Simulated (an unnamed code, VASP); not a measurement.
**AlNi: VASP beside the unnamed code**

Aim: how closely do two programs agree when they are given the same cell, functional and k mesh? The cell is taken from a series of runs on this material, whose earlier steps may have relaxed, scaled, displaced or heated it; both programs get it as it stands.

Program: the unnamed code. Level of theory: plane waves, with VASP 6.6.1 beside it; LDA. Results are calculated unless marked as measured.

**1. Set-up**

Symmetry: Pm-3m, No. 221, cubic system. Conventional cell: a = 2.774 Å, b = 2.774 Å, c = 2.774 Å, α = 90.00°, β = 90.00°, γ = 90.00°. Al has 8 Ni at 2.40 Å nearest. Nearest to Ni lie 8 Al at 2.40 Å. Farther neighbours are not listed.

Structure file:

```cif
data_structure
_symmetry_space_group_name_H-M 'Pm-3m'
_symmetry_Int_Tables_number 221
_cell_length_a 2.7741
_cell_length_b 2.7741
_cell_length_c 2.7741
_cell_angle_alpha 90.000
_cell_angle_beta 90.000
_cell_angle_gamma 90.000
_cell_volume 21.35
loop_
_atom_site_label
_atom_site_type_symbol
_atom_site_symmetry_multiplicity
_atom_site_Wyckoff_symbol
_atom_site_fract_x
_atom_site_fract_y
_atom_site_fract_z
_atom_site_occupancy
Al1 Al 1 a 0.00000 0.00000 0.00000 1
Ni1 Ni 1 b 0.50000 0.50000 0.50000 1
```

**2. The unnamed code: single point, LDA, pair 1**

The unnamed code runs on its PAW soft_1 files.

A single point takes one fixed geometry, so differences don't come from the geometry; what else differs is listed under the comparison.

input.yaml

```yaml
crystal:
  lattice:
    - [2.7741061853, 0.0, 0.0]
    - [0.0, 2.7741061853, 0.0]
    - [0.0, 0.0, 2.7741061853]
  atoms:
    - { symbol: Al, position: [0.0, 0.0, 0.0] }
    - { symbol: Ni, position: [0.5, 0.5, 0.5] }
kpoints:
  mp_grid: { grid: [16, 16, 16] }
hamiltonian:
  xc: lda
  pseudopotentials: { kind: paw, paw: { folder: soft_1 }, xc_functional: pbe }
scf:
  occupations: { method: methfessel_paxton, width: 0.2 }
output:
  forces: true
  stress: true
  eigenvalues: true
```

Run with:

```
$ dft run input.yaml --threads 4 --pin off --max-ram 10240MiB --backend cpu --events-out ev --progress --plain --runs-dir out
```

Numbers of over 12 decimals in the logs are rounded to 6 here.

Log:

```text
Engine: dft, aarch64-unknown-linux-gnu
Pseudopotentials: kind: paw
Pseudopotential: Al, paw, valence charge 3, recommended cutoff 420 eV (normal), soft_1/Al.paw
Pseudopotential: Ni, paw, valence charge 18, recommended cutoff 420 eV (normal), soft_1/Ni.paw
Functional definition: SPW92
  exchange = slater_x
  correlation = pw_c
Crystal: 2 atoms, lattice volume = 21.349 Å³
Basis set: ecut = 420 eV, 437 PW (Γ)
Bands: 15, of which v1, the nominal top of the filled ones, is band 11 counted from 1 (10 counted from 0)
Symmetry: 48 space group operations
Space group: Pm-3m (ITA 221), of the structure as read, at distance tolerance 2.8e-5 Å
k-points: 165 of 4096
Non-local potential: Al, projectors of the file, l = 0: 2, l = 1: 2, l = 2: 1
Non-local potential: Ni, projectors of the file, l = 0: 3, l = 1: 2, l = 2: 3, l = 3: 1
PAW form: soft (Blöchl's): semilocal exchange-correlation on the pseudo side does not see the compensation charge
PAW frozen core: Al, regenerated for the run's functional, and the local potential with it (the file was generated under x = pbe(κ = 0.804, μ = 0.219515), c = pbe(β = 0.066725))
PAW frozen core: Ni, regenerated for the run's functional, and the local potential with it (the file was generated under x = pbe(κ = 0.804, μ = 0.219515), c = pbe(β = 0.066725))
PAW one-centre angular grid: Al, 110 points (default); XC on 64 Gauss nodes
PAW one-centre angular grid: Ni, 590 points (default); XC on 64 Gauss nodes
Initial density: superposition of atomic densities (chi_scale 0.1, normalization cell, long waves kept (reshape's long-wave potential 0.00 eV rms))
Initial wavefunctions: pseudopotential atomic-orbital guess
Functional: x = slater, c = lda
SCF iter   1: F=—  HF=-6287.968689 eV  |F-HF|=—  |Δ(HF+E_count)|=         —  Δρ=6.03e-2  dr2=9.02e-1  ethr=3.10e-3  ⟨swp⟩=4.1  Hψ=11062  notcnv=0
preconditioner: auto → none  [metal: Δε(μ)=0.049 eV  Ē_g=10.958 eV  σ=0.200 eV  W_gap=0.21  n_scr=6 (ndim 8)  ℏωp=29.0 eV  f_vac=0.000  D(μ)=0.56/eV (n_scr^D=0)  sad-step TF]
SCF iter   2: F=—  HF=-6287.808748 eV  |F-HF|=—  |Δ(HF+E_count)|=   1.60e-1  S|Δr|=    0.00e0  Δρ=5.17e-2  dr2=6.43e-1  ethr=3.10e-3  ⟨swp⟩=2.0  Hψ=4284  notcnv=0  defer=30
SCF iter   3: F=—  HF=-6287.626271 eV  |F-HF|=—  |Δ(HF+E_count)|=   1.82e-1  S|Δr|=    0.00e0  Δρ=7.09e-3  dr2=1.54e-2  ethr=3.06e-3  ⟨swp⟩=2.0  Hψ=3138  notcnv=0  defer=30
SCF iter   4: F=—  HF=-6287.621490 eV  |F-HF|=—  |Δ(HF+E_count)|=   4.78e-3  S|Δr|=    0.00e0  Δρ=9.63e-4  dr2=4.61e-5  ethr=7.34e-5  ⟨swp⟩=2.0  Hψ=4345  notcnv=0  defer=43
SCF iter   5: F=—  HF=-6287.621578 eV  |F-HF|=—  |Δ(HF+E_count)|=   8.85e-5  S|Δr|=    0.00e0  Δρ=1.42e-3  dr2=2.17e-4  ethr=2.20e-7  ⟨swp⟩=2.0  Hψ=4192  notcnv=0  defer=45
SCF iter   6: F=—  HF=-6287.621554 eV  |F-HF|=—  |Δ(HF+E_count)|=   2.37e-5  S|Δr|=    0.00e0  Δρ=2.23e-5  dr2=1.32e-7  ethr=2.20e-7  ⟨swp⟩=2.9  Hψ=4169  notcnv=0  defer=46
SCF iter   7: F=-6287.621554 eV  HF=-6287.621554 eV  |F-HF|=5.89e-10  |Δ(HF+E_count)|=   1.59e-8  S|Δr|=    0.00e0  Δρ=2.70e-6  dr2=5.45e-10  ethr=4.76e-10  ⟨swp⟩=6.4  Hψ=10901  notcnv=0
SCF 1 converged in 7 iterations: F = -6287.621554 eV  dr2 = 5.45e-10
  greatest PAW one-centre occupation: 1.001 electrons in one spin orbital (limit 2), on the Ni atom at site 1 (counted from 0), in its partial waves of l = 1
SCF converged after 7 iterations
Stability not checked: this state was not tested for a lower state beside it, because cold or Methfessel-Paxton smearing, or corrected tetrahedra, fill the levels in a way that the test cannot read (fill_not_monotonic; see scf.lower_state_search)
Free energy (F): -6287.621554 eV
Harris-Foulkes:  -6287.621554 eV  (|F-HF|=5.89e-10)
Internal energy: -6287.622432 eV  (E = F + TS)
E sigma→0 (E₀):  -6287.621774 eV
Entropy (-TS):   0.000878 eV (0.439 meV/atom)
Fermi energy:    15.555411 eV
--- Per-component energies (eV) ---
  E_band       = -306.657793
  E_kinetic    = 373.688348
  E_local      = -3592.048015  (includes V_loc(G=0)·N_el)
  E_nonlocal   = -101.419700
  E_hartree    = 1900.207515
  E_xc         = -153.606493
  E_vxc        = -180.182733  (∫ρ·V_xc dr)
  E_paw        = -2037.998167  (= ΣΔE_a)
  E_vpaw       = -607.110573  (= ΣTr[D̂ρ^β])
  E_aug_tail   = 0.001071  (compensation charges beyond the density's cutoff)
  E_ewald      = -2676.936829
  E_core_change = 0.489838  (= ΣΔE_core)
  E_smearing   = 0.000878  (= −TS)
  E_closure    = -0.000000  (closes the sum)
  Σ components = -6287.621554   (vs F -6287.621554, Δ=0.00e0)
--- Forces (eV/Å), atoms counted from 1 ---
  atom   1  Al    -0.00000000     0.00000000     0.00000000
  atom   2  Ni     0.00000000     0.00000000    -0.00000000
  max |Σ_I F_I| component: 6.71e-29 eV/Å
--- Stress (GPa, compression-positive) ---
       13.163347       0.000000       0.000000
        0.000000      13.163347       0.000000
        0.000000       0.000000      13.163347
  P = ⅓ Tr σ = 13.1633 GPa (131.633 kbar)
--- Band table (eV; the first three rows and the last of 165) ---
  k-point 0: bands = [... 7 lower, 13.7583, 13.7583, 13.7583, 21.5104, 21.5104, 21.5104, 24.1057, 24.1057]
  k-point 1: bands = [... 7 lower, 13.7215, 13.7215, 13.7625, 20.6629, 21.6129, 21.6130, 24.1021, 24.8924]
  k-point 2: bands = [... 7 lower, 13.6196, 13.6196, 13.7742, 19.2037, 21.9127, 21.9127, 24.0915, 26.1473]
  k-point 164: bands = [... 7 lower, 14.4202, 14.4202, 17.4486, 17.4486, 17.4486, 20.1999, 20.5820, 20.5820]
```

Run time: 0.97 s. Hardware: 4 threads of Arm Neoverse V1, shared host; peak memory 0.33 GiB.

Reading the cycles: dr2 is the Hartree energy of the density residual (eV), the measure of convergence; HF is the Harris–Foulkes estimate of the energy, which meets the free energy F at convergence.

The run ends at a pressure of 13.16 GPa.

**3. VASP: single point, LDA, pair 1**

The same cell, functional (in two slightly different forms), mesh and smearing now go to VASP, with its own data sets.

Lines of VASP's logs that name or quote its potential files are left out.

INCAR

```
SYSTEM = AlNi
PREC = Accurate
ENCUT = 600
EDIFF = 1E-06
NELM = 120
ISMEAR = 1
SIGMA = 0.2
LREAL = .FALSE.
ALGO = Normal
GGA = PW92
NBANDS = 12
LASPH = .TRUE.
LORBIT = 11
LWAVE = .FALSE.
LCHARG = .FALSE.
ISIF = 2
GGA_COMPAT = .FALSE.
```

POSCAR

```
AlNi
1.0
    2.7741061853      0.0000000000      0.0000000000
    0.0000000000      2.7741061853      0.0000000000
    0.0000000000      0.0000000000      2.7741061853
Al Ni
1 1
Direct
    0.0000000000      0.0000000000      0.0000000000
    0.5000000000      0.5000000000      0.5000000000
```

KPOINTS

```
Automatic mesh
0
Gamma
16 16 16
0 0 0
```

The projector-augmented-wave data sets are Al and Ni (LDA family, release 64).

Run with:

```
$ mpirun -np 1 vasp_std
```

Log:

```text
[banner, memory and clock lines left out]
running    1 mpi-ranks, on    1 nodes
 distrk:  each k-point on    1 cores,    1 groups
 distr:  one band on    1 cores,    1 groups

 POSCAR found type information on POSCAR AlNi
 POSCAR found :  2 types and       2 ions
|                                                                             |
|               ----> ADVICE to this user running VASP <----                  |
|                                                                             |
|     You enforced a specific xc type in the INCAR file but a different       |
|     [... a line on the potential file left out ...]
|     I HOPE YOU KNOW WHAT YOU ARE DOING!                                     |
|                                                                             |

 LDA part: xc-table for (Slater(with rela. corr.)+PW92), standard interpolation
 POSCAR, INCAR and KPOINTS ok, starting setup
 FFT: planning ... GRIDC
 FFT: planning ... GRID_SOFT
 FFT: planning ... GRID
 WAVECAR not read
 entering main loop
       N       E                     dE             d eps       ncg     rms          rms(c)
DAV:   1     0.445399870746E+02    0.44540E+02   -0.61952E+03  4000   0.132E+03
DAV:   2    -0.117847816045E+02   -0.56325E+02   -0.52032E+02  4056   0.215E+02
DAV:   3    -0.136011146332E+02   -0.18163E+01   -0.17926E+01  4848   0.445E+01
DAV:   4    -0.136240994415E+02   -0.22985E-01   -0.22975E-01  4412   0.449E+00
DAV:   5    -0.136246482818E+02   -0.54884E-03   -0.54882E-03  4740   0.772E-01    0.126E+01
DAV:   6    -0.148053588050E+02   -0.11807E+01   -0.41526E+01  4376   0.108E+02    0.134E+01
DAV:   7    -0.121649099997E+02    0.26404E+01   -0.12636E+01  4400   0.648E+01    0.115E+00
DAV:   8    -0.121495910514E+02    0.15319E-01   -0.20633E-01  4772   0.503E+00    0.107E+00
DAV:   9    -0.121331495881E+02    0.16441E-01   -0.44796E-02  4800   0.329E+00    0.160E-01
DAV:  10    -0.121328612459E+02    0.28834E-03   -0.82232E-04  4692   0.405E-01    0.919E-02
DAV:  11    -0.121328603206E+02    0.92532E-06   -0.29196E-05  5864   0.610E-02    0.278E-02
DAV:  12    -0.121328597380E+02    0.58260E-06   -0.24096E-06  2828   0.270E-02
   1 F= -.12132860E+02 E0= -.12133152E+02  d E =0.878002E-03
```

Parts of OUTCAR (step 3):

```text
ion  position               nearest neighbor table
   1  0.000  0.000  0.000-   2 2.40   2 2.40   2 2.40   2 2.40   2 2.40   2 2.40   2 2.40   2 2.40

  LATTYP: Found a simple cubic cell.
 ALAT       =     2.7741061853

 Subroutine GETGRP returns: Found 48 space group operations
 (whereof 48 operations were pure point group operations)

The static configuration has the point symmetry O_h .

 Found    165 irreducible k-points:

   k-points           NKPTS =    165   k-points in BZ     NKDIM =    165   number of bands    NBANDS=     12

   dimension x,y,z NGX =    24 NGY =   24 NGZ =   24
   dimension x,y,z NGXF=    48 NGYF=   48 NGZF=   48

   ENCUT  =  600.0 eV  44.10 Ry    6.64 a.u.   5.54  5.54  5.54*2*pi/ulx,y,z

   NELECT =      13.0000    total number of electrons

 k-points in reciprocal lattice and weights: Automatic mesh
   0.00000000  0.00000000  0.00000000       0.000
   0.06250000  0.00000000  0.00000000       0.001
   0.12500000  0.00000000  0.00000000       0.001
   0.18750000  0.00000000  0.00000000       0.001
   0.25000000  0.00000000  0.00000000       0.001
   0.31250000  0.00000000  0.00000000       0.001
   0.37500000  0.00000000  0.00000000       0.001
   0.43750000  0.00000000  0.00000000       0.001
   0.50000000  0.00000000  0.00000000       0.001
[...]
0.50000000  0.50000000  0.43750000       0.001
   0.50000000  0.50000000  0.50000000       0.000

 average (electrostatic) potential at core
       1 -66.6736       2 -80.2284

 E-fermi :  11.3302

 k-point     1 :       0.0000    0.0000    0.0000
  band No.  band energies     occupation
    ...
      2       7.5001      2.00000
      3       7.5001      2.00000
      4       9.5190      2.00000
      5       9.5190      2.00000
      6       9.5190      2.00000
      7      17.3051      0.00000
      8      17.3051      0.00000
      9      17.3051      0.00000
     10      19.9281      0.00000
     11      19.9281      0.00000
    ...

 k-point     2 :       0.0625    0.0000    0.0000
  band No.  band energies     occupation
    ...
      2       7.4981      2.00000
      3       7.5200      2.00000
      4       9.4824      2.00000
      5       9.4824      2.00000
      6       9.5230      2.00000
      7      16.4561      0.00000
      8      17.4080      0.00000
      9      17.4080      0.00000
     10      19.9249      0.00000
     11      20.7178      0.00000
    ...

 k-point     3 :       0.1250    0.0000    0.0000
  band No.  band energies     occupation
    ...
      2       7.4782      2.00000
      3       7.5772      2.00000
      4       9.3813      2.00000
      5       9.3813      2.00000
      6       9.5346      2.00000
      7      14.9937     -0.00000
      8      17.7084      0.00000
      9      17.7084      0.00000
     10      19.9153      0.00000
     11      21.9809      0.00000
    ...

  Total        1.8019647      1.8019647      1.8019647     -0.0000000     -0.0000000      0.0000000
  in kB      135.2345407    135.2345407    135.2345407     -0.0000000     -0.0000000      0.0000000
  external PRESSURE =     135.2345407 kB  Pullay stress =       0.0000000 kB

  energy-cutoff  :      600.00
  volume of cell :       21.35
      direct lattice vectors                 reciprocal lattice vectors
     2.774106185  0.000000000  0.000000000     0.360476468  0.000000000  0.000000000
     0.000000000  2.774106185  0.000000000     0.000000000  0.360476468  0.000000000
     0.000000000  0.000000000  2.774106185     0.000000000  0.000000000  0.360476468

 POSITION                                       TOTAL-FORCE (eV/Angst)
 -----------------------------------------------------------------------------------
      0.00000      0.00000      0.00000         0.000000      0.000000      0.000000
      1.38705      1.38705      1.38705         0.000000      0.000000      0.000000
 -----------------------------------------------------------------------------------
    total drift:                                0.000000      0.000000     -0.000000

  FREE ENERGIE OF THE ION-ELECTRON SYSTEM (eV)
  ---------------------------------------------------
  free  energy   TOTEN  =       -12.1328597380 eV

  energy  without entropy=      -12.1337377397  energy(sigma->0) =      -12.13315241

 total charge
# of ion       s       p       d       tot
------------------------------------------
    1        0.401   0.472   0.000   0.874
    2        0.530   0.621   8.557   9.708
--------------------------------------------------
tot          0.931   1.093   8.557  10.582

[... 3 further parts left out ...]
```

This run has no spin polarisation, so a moment on Ni, if there is one, isn't seen. Its electron count is odd, so without a moment it is a metal by construction.

**4. Comparison**

Known differences besides the potentials themselves: the data sets hold 21 valence electrons in the unnamed code (on its PAW soft_1 files) and 13 in VASP; the cutoff is 420 eV in the unnamed code and 600 eV in VASP; VASP's log shows a relativistic correction to its local exchange, the unnamed code's none. Total energies have different zeros and are not compared.

Both answers:

| quantity | unnamed code | VASP | difference |
| --- | --- | --- | --- |
| pressure (GPa) | 13.16 | 13.52 | -0.36 |

**5. VASP: single point, LDA, pair 2**

With cell and atoms fixed, the geometry can't cause a difference; cores, projectors, grids and the points listed under the comparison can. The cell compared in this pair holds 20.89 Å³, against 21.35 Å³ for the pair before.

INCAR is that of step 3.

POSCAR

```
AlNi
1.0
    2.7542904647      0.0000000000      0.0000000000
    0.0000000000      2.7542904647      0.0000000000
    0.0000000000      0.0000000000      2.7542904647
Al Ni
1 1
Direct
    0.0000000000      0.0000000000      0.0000000000
    0.5000000000      0.5000000000      0.5000000000
```

KPOINTS is that of step 3.

Run with:

```
$ mpirun -np 1 vasp_std
```

Log:

```text
[banner, memory and clock lines left out]
running    1 mpi-ranks, on    1 nodes
[...]
[... a notice as in an earlier step ...]

 LDA part: xc-table for (Slater(with rela. corr.)+PW92), standard interpolation
 POSCAR, INCAR and KPOINTS ok, starting setup
[...]
entering main loop
       N       E                     dE             d eps       ncg     rms          rms(c)
DAV:   1     0.448166941357E+02    0.44817E+02   -0.62811E+03  4016   0.134E+03
DAV:   2    -0.117833916474E+02   -0.56600E+02   -0.52290E+02  4068   0.214E+02
DAV:   3    -0.135756903330E+02   -0.17923E+01   -0.17746E+01  4724   0.438E+01
DAV:   4    -0.135990847056E+02   -0.23394E-01   -0.23386E-01  4444   0.455E+00
[...]
DAV:  10    -0.120870129574E+02    0.26832E-03   -0.78397E-04  4648   0.390E-01    0.964E-02
DAV:  11    -0.120870111320E+02    0.18254E-05   -0.30139E-05  5948   0.673E-02    0.297E-02
DAV:  12    -0.120870105770E+02    0.55505E-06   -0.25389E-06  2860   0.274E-02
   1 F= -.12087011E+02 E0= -.12087279E+02  d E =0.805975E-03
```

OUTCAR, selected parts (step 5):

```text
  Total        2.4728784      2.4728784      2.4728784      0.0000000      0.0000000     -0.0000000
  in kB      189.6199925    189.6199925    189.6199925      0.0000000      0.0000000     -0.0000000
  external PRESSURE =     189.6199925 kB  Pullay stress =       0.0000000 kB

 POSITION                                       TOTAL-FORCE (eV/Angst)
 -----------------------------------------------------------------------------------
      0.00000      0.00000      0.00000         0.000000      0.000000      0.000000
      1.37715      1.37715      1.37715         0.000000      0.000000      0.000000
 -----------------------------------------------------------------------------------
    total drift:                                0.000000      0.000000     -0.000000

  FREE ENERGIE OF THE ION-ELECTRON SYSTEM (eV)
  ---------------------------------------------------
  free  energy   TOTEN  =       -12.0870105770 eV

  energy  without entropy=      -12.0878165525  energy(sigma->0) =      -12.08727924

[... 1 part as in an earlier step ...]

[... 2 further parts left out ...]
[key lines of the parts left out:]
E-fermi :  11.6477
```

The run ends at a pressure of 18.96 GPa.

(Part 1 of 2 ends here.)

[Lines on the potential files, build, host, timing and source positions are cut from VASP's logs without a mark.]

[Logs are printed without paths, hosts, clocks, repeated set-up lines and the standing remarks that a program may print on its own settings, such as how far it seeks lower states.]

[Hosts, paths, dates, database ids (printed as entryN), source tags and the programs' standing remarks are cut or masked in the printed files.]

[VASP runs that did not converge can be left out without a line of their own.]
